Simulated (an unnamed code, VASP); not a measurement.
# SnS (SnS monolayer (from Pnma)): VASP beside the unnamed code, part 2 of 2

Aim: how closely do two programs agree when they are given the same cell, functional and k mesh? Of the first pair: The structure shown is the start of the unnamed-code relaxation below; VASP solves that cell, so the two are compared at the walk's first step.

VASP 6.6.1 and the unnamed code.

So far: Set-up; the unnamed code: relaxation, PBE; VASP: single point, PBE, start cell, pair 1.

## (3) VASP: single point, PBE, start cell, pair 1 (continued)

Level of this step: PBE; plane waves and PAW (Sn_d, S) (VASP).

Numbers of over 12 decimals in the logs are rounded to 6 here.

Parts of OUTCAR (step 3):

```text
ion  position               nearest neighbor table
   1  0.000  0.000  0.405-   3 2.63   4 2.67   4 2.67
   2  0.500  0.500  0.503-   4 2.63   3 2.67   3 2.67
   3  0.901  0.000  0.492-   1 2.63   2 2.67   2 2.67
   4  0.401  0.500  0.416-   2 2.63   1 2.67   1 2.67

  LATTYP: Found a simple orthorhombic cell.
 ALAT       =     3.9870000000
 B/A-ratio  =     1.0870328568
 C/A-ratio  =     7.4368891397

 Subroutine GETGRP returns: Found  4 space group operations
 (whereof  2 operations were pure point group operations)

The static configuration has the point symmetry C_1h.
 The point group associated with its full space group is C_2v.

 Found     25 irreducible k-points:

   k-points           NKPTS =     25   k-points in BZ     NKDIM =     25   number of bands    NBANDS=     26

   dimension x,y,z NGX =    28 NGY =   28 NGZ =  196
   dimension x,y,z NGXF=    56 NGYF=   56 NGZF=  392

   ENCUT  =  400.0 eV  29.40 Ry    5.42 a.u.   7.07  6.50 48.35*2*pi/ulx,y,z

   NELECT =      40.0000    total number of electrons

 k-points in reciprocal lattice and weights: Automatic mesh
   0.00000000  0.00000000  0.00000000       0.016
   0.12500000  0.00000000  0.00000000       0.031
   0.25000000  0.00000000  0.00000000       0.031
   0.37500000  0.00000000  0.00000000       0.031
   0.50000000  0.00000000  0.00000000       0.016
   0.00000000  0.12500000  0.00000000       0.031
   0.12500000  0.12500000  0.00000000       0.062
   0.25000000  0.12500000  0.00000000       0.062
   0.37500000  0.12500000  0.00000000       0.062
[...]
0.37500000  0.50000000  0.00000000       0.031
   0.50000000  0.50000000  0.00000000       0.016

 dipolmoment           0.000000      0.000000      0.000008 electrons x Angstroem

 average (electrostatic) potential at core
       1-109.1662       2-109.1662       3 -93.6307       4 -93.6307

 E-fermi :  -1.8363

 k-point     1 :       0.0000    0.0000    0.0000
  band No.  band energies     occupation
    ...
     16      -5.7329      2.00000
     17      -5.5858      2.00000
     18      -4.3976      2.00000
     19      -4.3399      2.00000
     20      -2.7130      2.00000
     21      -1.0762      0.00000
     22       0.6014      0.00000
     23       1.0834      0.00000
     24       1.3706      0.00000
     25       1.9820      0.00000
    ...

 k-point     2 :       0.1250    0.0000    0.0000
  band No.  band energies     occupation
    ...
     16      -5.4986      2.00000
     17      -5.4864      2.00000
     18      -4.3654      2.00000
     19      -3.9294      2.00000
     20      -2.8586      2.00000
     21      -0.9203      0.00000
     22       0.6943      0.00000
     23       0.7182      0.00000
     24       1.3560      0.00000
     25       1.8080      0.00000
    ...

 k-point     3 :       0.2500    0.0000    0.0000
  band No.  band energies     occupation
    ...
     16      -5.2531      2.00000
     17      -4.9748      2.00000
     18      -4.3098      2.00000
     19      -3.1952      2.00000
     20      -3.1460      2.00000
     21      -0.5039      0.00000
     22      -0.2044      0.00000
     23       0.6846      0.00000
     24       1.1174      0.00000
     25       1.5917      0.00000
    ...

  Total        1.1565257      1.2140028     -0.3660731      0.0000000      0.0000000      0.0000000
  in kB        3.6165392      3.7962742     -1.1447371      0.0000000      0.0000000      0.0000000
  external PRESSURE =       2.0893588 kB  Pullay stress =       0.0000000 kB

  energy-cutoff  :      400.00
  volume of cell :      512.36
      direct lattice vectors                 reciprocal lattice vectors
     4.334000000  0.000000000  0.000000000     0.230733733  0.000000000  0.000000000
     0.000000000  3.987000000  0.000000000     0.000000000  0.250815149  0.000000000
     0.000000000  0.000000000 29.650877000     0.000000000  0.000000000  0.033725815

 POSITION                                       TOTAL-FORCE (eV/Angst)
 -----------------------------------------------------------------------------------
      0.00000      0.00000     12.00000        -0.196487      0.000000      0.026656
      2.16700      1.99350     14.92544        -0.196487      0.000000     -0.026656
      3.90450      0.00000     14.59168         0.196487      0.000000     -0.111797
      1.73750      1.99350     12.33376         0.196487      0.000000      0.111797
 -----------------------------------------------------------------------------------
    total drift:                               -0.000096     -0.000000      0.000117

  FREE ENERGIE OF THE ION-ELECTRON SYSTEM (eV)
  ---------------------------------------------------
  free  energy   TOTEN  =       -17.5244445352 eV

  energy  without entropy=      -17.5244445352  energy(sigma->0) =      -17.52444454

 vacuum level on the upper side and lower side of the slab         1.987         1.987

 total charge
# of ion       s       p       d       tot
------------------------------------------
    1        1.357   0.737   9.997  12.092
    2        1.357   0.737   9.997  12.092
    3        1.351   2.351   0.000   3.702
    4        1.351   2.351   0.000   3.702
--------------------------------------------------
tot          5.415   6.177  19.995  31.587

[... 3 further parts left out ...]
```

## (4) Comparison

Known differences besides the potentials themselves: the unnamed code cuts the interaction across the vacuum, VASP repeats the sheet with a dipole correction (LDIPOL); the cutoff is 420 eV in the unnamed code and 400 eV in VASP. Total energies have different zeros and are not compared.

Forces (eV/Å; atoms numbered as in POSCAR):

```tsv
atom	unnamed code x, y, z	VASP x, y, z
Sn1	-0.190, 0.000, 0.026	-0.196, 0.000, 0.027
Sn2	-0.190, 0.000, -0.026	-0.196, 0.000, -0.027
S3	0.190, 0.000, -0.114	0.196, 0.000, -0.112
S4	0.190, 0.000, 0.114	0.196, 0.000, 0.112
```

The forces differ by 3.7 meV/Å r.m.s., which is 3.0 % of the r.m.s. force of 0.123 eV/Å (both taken over all components). Where the cell holds vacuum, a pressure given here is an average over it and none of the material.

## (5) the unnamed code: relaxation, PBE

This run makes the geometry at which the two programs are then compared.

The structure compared here is the end of the unnamed-code relaxation.

This is the run of step 2 again, met here at its other cell.

## (6) VASP: single point, PBE, relaxed cell, pair 2

The same cell, functional, mesh and smearing now go to VASP, with its own data sets.

Contents of INCAR:

```
SYSTEM = SnS
PREC = Accurate
ENCUT = 400
EDIFF = 1E-06
NELM = 120
ISMEAR = -1
SIGMA = 0.02
LREAL = .FALSE.
ALGO = Normal
GGA = PE
NBANDS = 26
LORBIT = 11
LWAVE = .FALSE.
LCHARG = .FALSE.
ISIF = 2
LDIPOL = .TRUE.
IDIPOL = 3
DIPOL = 0.5 0.5 0.454
LVHAR = .TRUE.
LASPH = .TRUE.
GGA_COMPAT = .FALSE.
EFERMI = MIDGAP
NELMDL = -8
KPAR = 2
```

Contents of POSCAR:

```
SnS
1.0
    4.3205774660      0.0000000000      0.0000000000
    0.0000000000      4.0731597635      0.0000000000
    0.0000000000      0.0000000000     29.6508765716
Sn S
2 2
Direct
    0.9916288798      0.0000000000      0.4058576035
    0.4916288798      0.5000000000      0.5022248248
    0.9092711202      0.0000000000      0.4924562428
    0.4092711202      0.5000000000      0.4156261855
```

Contents of KPOINTS:

```
Automatic mesh
0
Gamma
8 8 1
0 0 0
```

Potentials, in the order of the species: Sn_d and S (PBE family, release 64).

Launch:

```bash
mpirun -np 2 vasp_std
```

Log:

```text
[... set-up lines as in an earlier step ...]
 entering main loop
       N       E                     dE             d eps       ncg     rms          rms(c)
DAV:   1     0.253100719504E+03    0.25310E+03   -0.15524E+04  1716   0.993E+02
DAV:   2     0.165632436466E+02   -0.23654E+03   -0.23271E+03  1552   0.248E+02
DAV:   3    -0.173795065087E+02   -0.33943E+02   -0.33772E+02  1728   0.106E+02
DAV:   4    -0.184026093273E+02   -0.10231E+01   -0.10185E+01  1590   0.226E+01
[...]
DAV:  24    -0.175492999564E+02   -0.84712E-05   -0.29780E-07  1158   0.162E-03    0.100E-03
DAV:  25    -0.175493030970E+02   -0.31406E-05   -0.95212E-08  1190   0.111E-03    0.231E-04
DAV:  26    -0.175493040686E+02   -0.97159E-06   -0.14435E-08   978   0.577E-04
   1 F= -.17549304E+02 E0= -.17549304E+02  d E =-.564216E-18
```

From OUTCAR (step 6):

```text
  Total       -0.0073771     -0.0179196     -0.0356151      0.0000000      0.0000000      0.0000000
  in kB       -0.0226508     -0.0550209     -0.1093539      0.0000000      0.0000000      0.0000000
  external PRESSURE =      -0.0623418 kB  Pullay stress =       0.0000000 kB

 POSITION                                       TOTAL-FORCE (eV/Angst)
 -----------------------------------------------------------------------------------
      4.28441      0.00000     12.03403        -0.005180      0.000000      0.001335
      2.12412      2.03658     14.89141        -0.005180      0.000000     -0.001335
      3.92858      0.00000     14.60176         0.005180      0.000000      0.001778
      1.76829      2.03658     12.32368         0.005180      0.000000     -0.001778
 -----------------------------------------------------------------------------------
    total drift:                                0.000289     -0.000000      0.000173

  FREE ENERGIE OF THE ION-ELECTRON SYSTEM (eV)
  ---------------------------------------------------
  free  energy   TOTEN  =       -17.5493040686 eV

  energy  without entropy=      -17.5493040686  energy(sigma->0) =      -17.54930407

[... 1 part as in an earlier step ...]

[... 2 further parts left out ...]
[key lines of the parts left out:]
E-fermi :  -1.9215
```

## (7) Side by side

The two programs side by side:

```tsv
quantity	unnamed code	VASP	difference
gap on the k mesh (eV)	1.562	1.560	+0.002
```

The largest component of a force difference here is 5 meV/Å. A gap on the mesh is an upper bound, since the band edges may lie between its points. Where the cell holds vacuum, a pressure given here is an average over it and none of the material.

## (8) Outcome

```
r.m.s. force difference (single point, PBE, start cell, pair 1)           : 3.7 meV/Å
difference in gap on the k mesh (single point, PBE, relaxed cell, pair 2) : 0.0016 eV
```

**Reading.** The r.m.s. force difference is 3.7 meV/Å (single point, PBE, start cell, pair 1), within the 12 meV/Å picked in this series as the mark of a large difference. Such differences can come from data sets, numerical settings and the points named under the comparisons, not from the functional's error against experiment.

[Lines on the potential files, build, host, timing and source positions are cut from VASP's logs without a mark.]

[Logs are printed without paths, hosts, clocks, repeated set-up lines and the standing remarks that a program may print on its own settings, such as how far it seeks lower states.]

[Hosts, paths, dates, database ids (printed as entryN), source tags and the programs' standing remarks are cut or masked in the printed files.]

[VASP runs that did not converge can be left out without a line of their own.]
